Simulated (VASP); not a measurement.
# Ga2Pt (Fm-3m) in VASP: single point with r2SCAN

Aim: the single point of Ga2Pt with r2SCAN.

Program: VASP 6.6.1. These are calculated values, not measurements. Logs are shortened: lines on timing, memory, paths and dates and some standing lists are left out, and cuts for length are marked.

**1. The cell of the first run**

It takes space group Fm-3m (No. 225, cubic). Conventional cell: a = 5.878 Å, b = 5.878 Å, c = 5.878 Å, α = 90.00°, β = 90.00°, γ = 90.00°. Pt (site symmetry m-3m) has 8 Ga at 2.55 Å within 3.4 Å. Within 3.4 Å of Ga (site symmetry -43m) lie 4 Pt at 2.55 Å and 6 Ga at 2.94 Å.

**2. Single point, r2SCAN**

File POSCAR:

```
Ga2Pt
1.0
    0.0000000000      2.9388200000      2.9388200000
    2.9388200000      0.0000000000      2.9388200000
    2.9388200000      2.9388200000      0.0000000000
Pt Ga
1 2
Direct
    0.0000000000      0.0000000000      0.0000000000
    0.2500000000      0.2500000000      0.2500000000
    0.7500000000      0.7500000000      0.7500000000
```

File INCAR.step1:

```
SYSTEM = Ga2Pt
ALGO = Normal
EDIFF = 1E-4
ENCUT = 520
GGA = PE
ISMEAR = -1
LASPH = .TRUE.
LCHARG = .FALSE.
LREAL = .FALSE.
LWAVE = .TRUE.
NBANDS = 25
NELM = 100
PREC = Accurate
SIGMA = 0.1
```

File INCAR.step2:

```
SYSTEM = Ga2Pt
ALGO = Normal
EDIFF = 1E-7
ENCUT = 520
ISIF = 2
ISMEAR = -1
ISTART = 1
LASPH = .TRUE.
LCHARG = .FALSE.
LMIXTAU = .TRUE.
LREAL = .FALSE.
LWAVE = .FALSE.
METAGGA = R2SCAN
NBANDS = 25
NELM = 100
PREC = Accurate
SIGMA = 0.1
```

File KPOINTS:

```
k-points
0
G
  10 10 10
  0 0 0
```

Potentials or basis: VASP PAW PBE potentials, release 64 (Pt, Ga_d).

The run is started by

```bash
$ cat potpaw_PBE.64/Pt/POTCAR potpaw_PBE.64/Ga_d/POTCAR > POTCAR
$ cp INCAR.step1 INCAR
$ mpirun -np 1 vasp_std > vasp.out
$ cp INCAR.step2 INCAR
$ mpirun -np 1 vasp_std > vasp.out
```

OUTCAR:

```text
SYSTEM = Ga2Pt
   EDIFF = 1E-7
   ENCUT = 520
   ISIF = 2
   ISMEAR = -1
   ISTART = 1
   LASPH = .TRUE.
   LREAL = .FALSE.
   METAGGA = R2SCAN
   NELM = 100
   PREC = Accurate

 ion  position               nearest neighbor table
   1  0.000  0.000  0.000-   3 2.55   3 2.55   3 2.55   2 2.55   3 2.55   2 2.55   2 2.55   2 2.55

   2  0.250  0.250  0.250-   1 2.55   1 2.55   1 2.55   1 2.55
   3  0.750  0.750  0.750-   1 2.55   1 2.55   1 2.55   1 2.55

  LATTYP: Found a face centered cubic cell.
 ALAT       =     5.8776400000

  Lattice vectors:

 A1 = (   0.0000000000,   2.9388200000,   2.9388200000)
 A2 = (   2.9388200000,   0.0000000000,   2.9388200000)
 A3 = (   2.9388200000,   2.9388200000,   0.0000000000)

Analysis of symmetry for initial positions (statically):
=====================================================================
 Subroutine PRICEL returns:
 Original cell was already a primitive cell.

 Routine SETGRP: Setting up the symmetry group for a
 face centered cubic supercell.

 Subroutine GETGRP returns: Found 48 space group operations
 (whereof 48 operations were pure point group operations)
 out of a pool of 48 trial point group operations.

The static configuration has the point symmetry O_h .

Analysis of symmetry for dynamics (positions and initial velocities):
=====================================================================
 Subroutine PRICEL returns:
 Original cell was already a primitive cell.

 Routine SETGRP: Setting up the symmetry group for a
 face centered cubic supercell.

 Subroutine GETGRP returns: Found 48 space group operations
 (whereof 48 operations were pure point group operations)
 out of a pool of 48 trial point group operations.

The dynamic configuration has the point symmetry O_h .

 Subroutine INISYM returns: Found 48 space group operations
 (whereof 48 operations are pure point group operations),
 and found     1 'primitive' translations

----------------------------------------------------------------------------------------

                                     Primitive cell

  volume of cell :      50.7632

  direct lattice vectors                    reciprocal lattice vectors
     0.000000000  2.938820000  2.938820000    -0.170136313  0.170136313  0.170136313
     2.938820000  0.000000000  2.938820000     0.170136313 -0.170136313  0.170136313
     2.938820000  2.938820000  0.000000000     0.170136313  0.170136313 -0.170136313

  length of vectors
     4.156119101  4.156119101  4.156119101     0.294684739  0.294684739  0.294684739

  position of ions in fractional coordinates (direct lattice)
     0.000000000  0.000000000  0.000000000
     0.250000000  0.250000000  0.250000000
     0.750000000  0.750000000  0.750000000

  ion indices of the primitive-cell ions
   primitive index   ion index
                 1           1
                 2           2
                 3           3

----------------------------------------------------------------------------------------

 KPOINTS: k-points

Automatic generation of k-mesh.
 Grid dimensions read from file:
 generate k-points for:   10   10   10

 Generating k-lattice:

  Cartesian coordinates                     Fractional coordinates (reciprocal lattice)
    -0.017013631  0.017013631  0.017013631     0.100000000  0.000000000  0.000000000
     0.017013631 -0.017013631  0.017013631     0.000000000  0.100000000  0.000000000
     0.017013631  0.017013631 -0.017013631     0.000000000  0.000000000  0.100000000

  Length of vectors
     0.029468474  0.029468474  0.029468474

  Shift w.r.t. Gamma in fractional coordinates (k-lattice)
     0.000000000  0.000000000  0.000000000

 Subroutine IBZKPT returns following result:
 ===========================================

 Found     47 irreducible k-points:

 Following reciprocal coordinates:
            Coordinates               Weight
  0.000000  0.000000  0.000000      1.000000
  0.100000  0.000000  0.000000      8.000000
  0.200000  0.000000  0.000000      8.000000
  0.300000  0.000000  0.000000      8.000000
  0.400000  0.000000  0.000000      8.000000
  0.500000  0.000000  0.000000      4.000000
[... 16 lines left out ...]
  0.300000  0.300000  0.000000      6.000000
  0.400000  0.300000  0.000000     24.000000
 [... further k-points ...]
   k-points           NKPTS =     47   k-points in BZ     NKDIM =     47   number of bands    NBANDS=     25
   number of dos      NEDOS =    301   number of ions     NIONS =      3
   total plane-waves  NPLWV =  32768
   dimension x,y,z NGX =    32 NGY =   32 NGZ =   32
   dimension x,y,z NGXF=    64 NGYF=   64 NGZF=   64
   ions per type =               1   2
   NGX,Y,Z   is equivalent  to a cutoff of  12.80, 12.80, 12.80 a.u.
   NGXF,Y,Z  is equivalent  to a cutoff of  25.60, 25.60, 25.60 a.u.
 SYSTEM =  Ga2Pt
   PREC   = accura    normal or accurate (medium, high low for compatibility)
   ISTART =      1    job   : 0-new  1-cont  2-samecut
   ICHARG =      0    charge: 1-file 2-atom 10-const
   ISPIN  =      1    spin polarized calculation?
   LNONCOLLINEAR =      F non collinear calculations
   LSORBIT =      F    spin-orbit coupling
   LASPH  =      T    aspherical Exc in radial PAW
   ENCUT  =  520.0 eV  38.22 Ry    6.18 a.u.   7.73  7.73  7.73*2*pi/ulx,y,z
   NELM   =    100;   NELMIN=  2; NELMDL=  0     # of ELM steps
   EDIFF  = 0.1E-06   stopping-criterion for ELM
   LREAL  =      F    real-space projection
   EDIFFG = 0.1E-05   stopping-criterion for IOM
   NSW    =      0    number of steps for IOM
   IBRION =     -1    ionic relax: 0-MD 1-quasi-New 2-CG
   NFREE  =      0    steps in history (QN), initial steepest desc. (CG)
   ISIF   =      2    stress and relaxation
   ISYM   =      2    0-nonsym 1-usesym 2-fastsym
   POTIM  = 0.5000    time-step for ionic-motion
   TEBEG  =    0.0;   TEEND  =   0.0 temperature during run
   PSTRESS=    0.0 pullay stress
   NELECT =      36.0000    total number of electrons
   NUPDOWN=      -1.0000    fix difference up-down
   EMIN   =  10.00;   EMAX   =-10.00  energy-range for DOS
   EFERMI =   0.00;   METHOD = LEGACY
   ISMEAR =    -1;   SIGMA  =   0.10  broadening in eV -4-tet -1-fermi 0-gaus
   EFERMI_NEDOS =   21; number of points for ismear=-14 and -15
   IALGO  =     38    algorithm
   IMIX   =      4    mixing-type and parameters
     AMIX     =   0.40;   BMIX     =  1.00
     AMIX_MAG =   1.60;   BMIX_MAG =  1.00
  volume/ion in A,a.u.               =      16.92       114.19
  Fermi-wavevector in a.u.,A,eV,Ry     =   1.459910  2.758829 28.998594  2.131337
  Thomas-Fermi vector in A             =   2.576421
   LORBIT       =      0    0 simple, 1 ext, 2 COOP (PROOUT), +10 PAW based schemes
   METAGGA = R2SCAN    functional components
   LHFCALC =     F    Hartree Fock is set to
   AEXX    =    0.0000 exact exchange contribution
   IVDW    =     0    specifies the selected vdW correction
   LEPSILON=     F    determine dielectric tensor
   LRPA    =     F    only Hartree local field effects (RPA)
 non-spin polarized calculation
  energy-cutoff  :      520.00
  volume of cell :       50.76
 maximum number of plane-waves:      1387
   NGX = 15   NGY = 15   NGZ = 15

 number of electron      36.0000008 magnetization

 Free energy of the ion-electron system (eV)
  ---------------------------------------------------
  ext. energy  EPLUGINS =         0.00000000
  ---------------------------------------------------
  free energy    TOTEN  =       -76.28978023 eV

  energy without entropy =      -76.25658563  energy(sigma->0) =      -76.27318293

 E-fermi :   7.3414     XC(G=0): -12.8930

 val. band max:        7.2734098473   @ k =   0.3000   0.3000   0.0000
 cond. band min:       7.3911212729   @ k =   0.3000   0.2000   0.1000
 fundamental gap:      0.1177114256
 Fermi energy:         7.3414245989

 k-point     1 :       0.0000    0.0000    0.0000
  band No.  band energies     occupation
      1      -8.2736      2.00000
      2      -8.2736      2.00000
      3      -8.1554      2.00000
      4      -8.1554      2.00000
      5      -8.1553      2.00000
      6      -7.9680      2.00000
[... 17 lines left out ...]
     24      14.0303      0.00000
     25      14.0304      0.00000

 k-point     2 :       0.1000    0.0000    0.0000
  band No.  band energies     occupation
      1      -8.2622      2.00000
      2      -8.2622      2.00000
      3      -8.1587      2.00000
      4      -8.1509      2.00000
      5      -8.1508      2.00000
      6      -7.9723      2.00000
[... 17 lines left out ...]
     24      14.3384      0.00000
     25      14.3393      0.00000

 k-point     3 :       0.2000    0.0000    0.0000
  band No.  band energies     occupation
      1      -8.2296      2.00000
      2      -8.2296      2.00000
      3      -8.1621      2.00000
      4      -8.1379      2.00000
      5      -8.1378      2.00000
      6      -7.9848      2.00000
[... 17 lines left out ...]
     24      15.1674      0.00000
     25      15.5154      0.00000

 k-point     4 :       0.3000    0.0000    0.0000
  band No.  band energies     occupation
      1      -8.1794      2.00000
      2      -8.1794      2.00000
      3      -8.1546      2.00000
      4      -8.1177      2.00000
      5      -8.1177      2.00000
      6      -8.0046      2.00000
[... 17 lines left out ...]
     24      16.0676      0.00000
     25      16.9180      0.00000

 k-point     5 :       0.4000    0.0000    0.0000
  band No.  band energies     occupation
      1      -8.1341      2.00000
      2      -8.1178      2.00000
      3      -8.1178      2.00000
      4      -8.0929      2.00000
      5      -8.0929      2.00000
      6      -8.0294      2.00000
[... 17 lines left out ...]
     24      17.4911      0.00000
     25      18.3212      0.00000

 k-point     6 :       0.5000    0.0000    0.0000
  band No.  band energies     occupation
      1      -8.1176      2.00000
      2      -8.0767      2.00000
      3      -8.0766      2.00000
      4      -8.0564      2.00000
      5      -8.0564      2.00000
      6      -8.0556      2.00000
[... 17 lines left out ...]
     24      19.0324      0.00000
     25      19.0858      0.00000
[... 393 lines left out ...]
 k-point    21 :      -0.3000    0.2000    0.0000
  band No.  band energies     occupation
      1      -8.1839      2.00000
      2      -8.1513      2.00000
      3      -8.0981      2.00000
      4      -8.0764      2.00000
      5      -8.0583      2.00000
      6      -8.0577      2.00000
[... 17 lines left out ...]
     24      16.5437      0.00000
     25      17.1511      0.00000

 k-point    22 :      -0.2000    0.2000    0.0000
  band No.  band energies     occupation
      1      -8.2111      2.00000
      2      -8.1675      2.00000
      3      -8.1284      2.00000
      4      -8.1159      2.00000
      5      -8.0925      2.00000
      6      -8.0341      2.00000
[... 17 lines left out ...]
     24      15.8995      0.00000
     25      15.9762      0.00000

 k-point    23 :       0.3000    0.3000    0.0000
  band No.  band energies     occupation
      1      -8.2387      2.00000
      2      -8.2143      2.00000
      3      -8.1078      2.00000
      4      -8.1029      2.00000
      5      -8.1028      2.00000
      6      -8.0332      2.00000
[... 17 lines left out ...]
     24      16.1959      0.00000
     25      19.4104      0.00000

 k-point    24 :       0.4000    0.3000    0.0000
  band No.  band energies     occupation
      1      -8.2229      2.00000
      2      -8.2178      2.00000
      3      -8.0887      2.00000
      4      -8.0877      2.00000
      5      -8.0792      2.00000
      6      -8.0680      2.00000
[... 17 lines left out ...]
     24      16.7543      0.00000
     25      19.9885      0.00000

 [... further k-points ...]

------------------------ aborting loop because EDIFF is reached ----------------------------------------

  FORCE on cell =-STRESS in cart. coord.  units (eV):
  Direction    XX          YY          ZZ          XY          YZ          ZX
  --------------------------------------------------------------------------------------
  -------------------------------------------------------------------------------------
  Total        1.4002473      1.4002473      1.4002473      0.0000000      0.0000000     -0.0000000
  in kB       44.1943119     44.1943119     44.1943119      0.0000000      0.0000000     -0.0000000
  external PRESSURE =      44.1943119 kB  Pullay stress =       0.0000000 kB

 VOLUME and BASIS-vectors are now :
 -----------------------------------------------------------------------------
  energy-cutoff  :      520.00
  volume of cell :       50.76
      direct lattice vectors                 reciprocal lattice vectors
     0.000000000  2.938820000  2.938820000    -0.170136313  0.170136313  0.170136313
     2.938820000  0.000000000  2.938820000     0.170136313 -0.170136313  0.170136313
     2.938820000  2.938820000  0.000000000     0.170136313  0.170136313 -0.170136313

 POSITION                                       TOTAL-FORCE (eV/Angst)
 -----------------------------------------------------------------------------------
      0.00000      0.00000      0.00000        -0.000000     -0.000000     -0.000000
      1.46941      1.46941      1.46941        -0.000000     -0.000000     -0.000000
      4.40823      4.40823      4.40823         0.000000      0.000000      0.000000
 -----------------------------------------------------------------------------------
    total drift:                               -0.000000     -0.000000      0.000000

  FREE ENERGIE OF THE ION-ELECTRON SYSTEM (eV)
  ---------------------------------------------------
  free  energy   TOTEN  =       -76.2897802278 eV

  energy  without entropy=      -76.2565856310  energy(sigma->0) =      -76.27318293
```

Run time: 6.8 min. Hardware: 1 thread of AMD EPYC 7R43 (Zen 3), shared host; peak memory 0.19 GiB.

Results:

```
Free energy            : -76.2898 eV
Pressure               : 4.4 GPa
Band gap on the k mesh : zero (bands 18 and 19 overlap by 7.48 eV)
```

Levels at points of the mesh, in eV from the Fermi level:
```tsv
k point	band 14	band 15	band 16	band 17	band 18	band 19	band 20	band 21	band 22	band 23
(0.00, 0.00, 0.00)	-5.43	-3.61	-3.61	0.57	5.46	5.46	5.46	5.58	5.58	5.58
(0.50, 0.00, 0.00)	-4.92	-3.65	-3.48	-3.48	1.29	1.29	3.42	4.63	5.80	5.80
(0.50, 0.50, 0.00)	-3.78	-3.78	-3.39	-3.10	-2.02	-2.02	2.26	4.57	11.31	11.31
```

Caveat: the cell stands under pressure; the PAW data sets were made with another functional, which shifts forces and pressure a little; spin-orbit coupling is left out, which moves the levels of the heavy elements.

The gap in the log of VASP goes by the Fermi energy; the results here count the filled bands.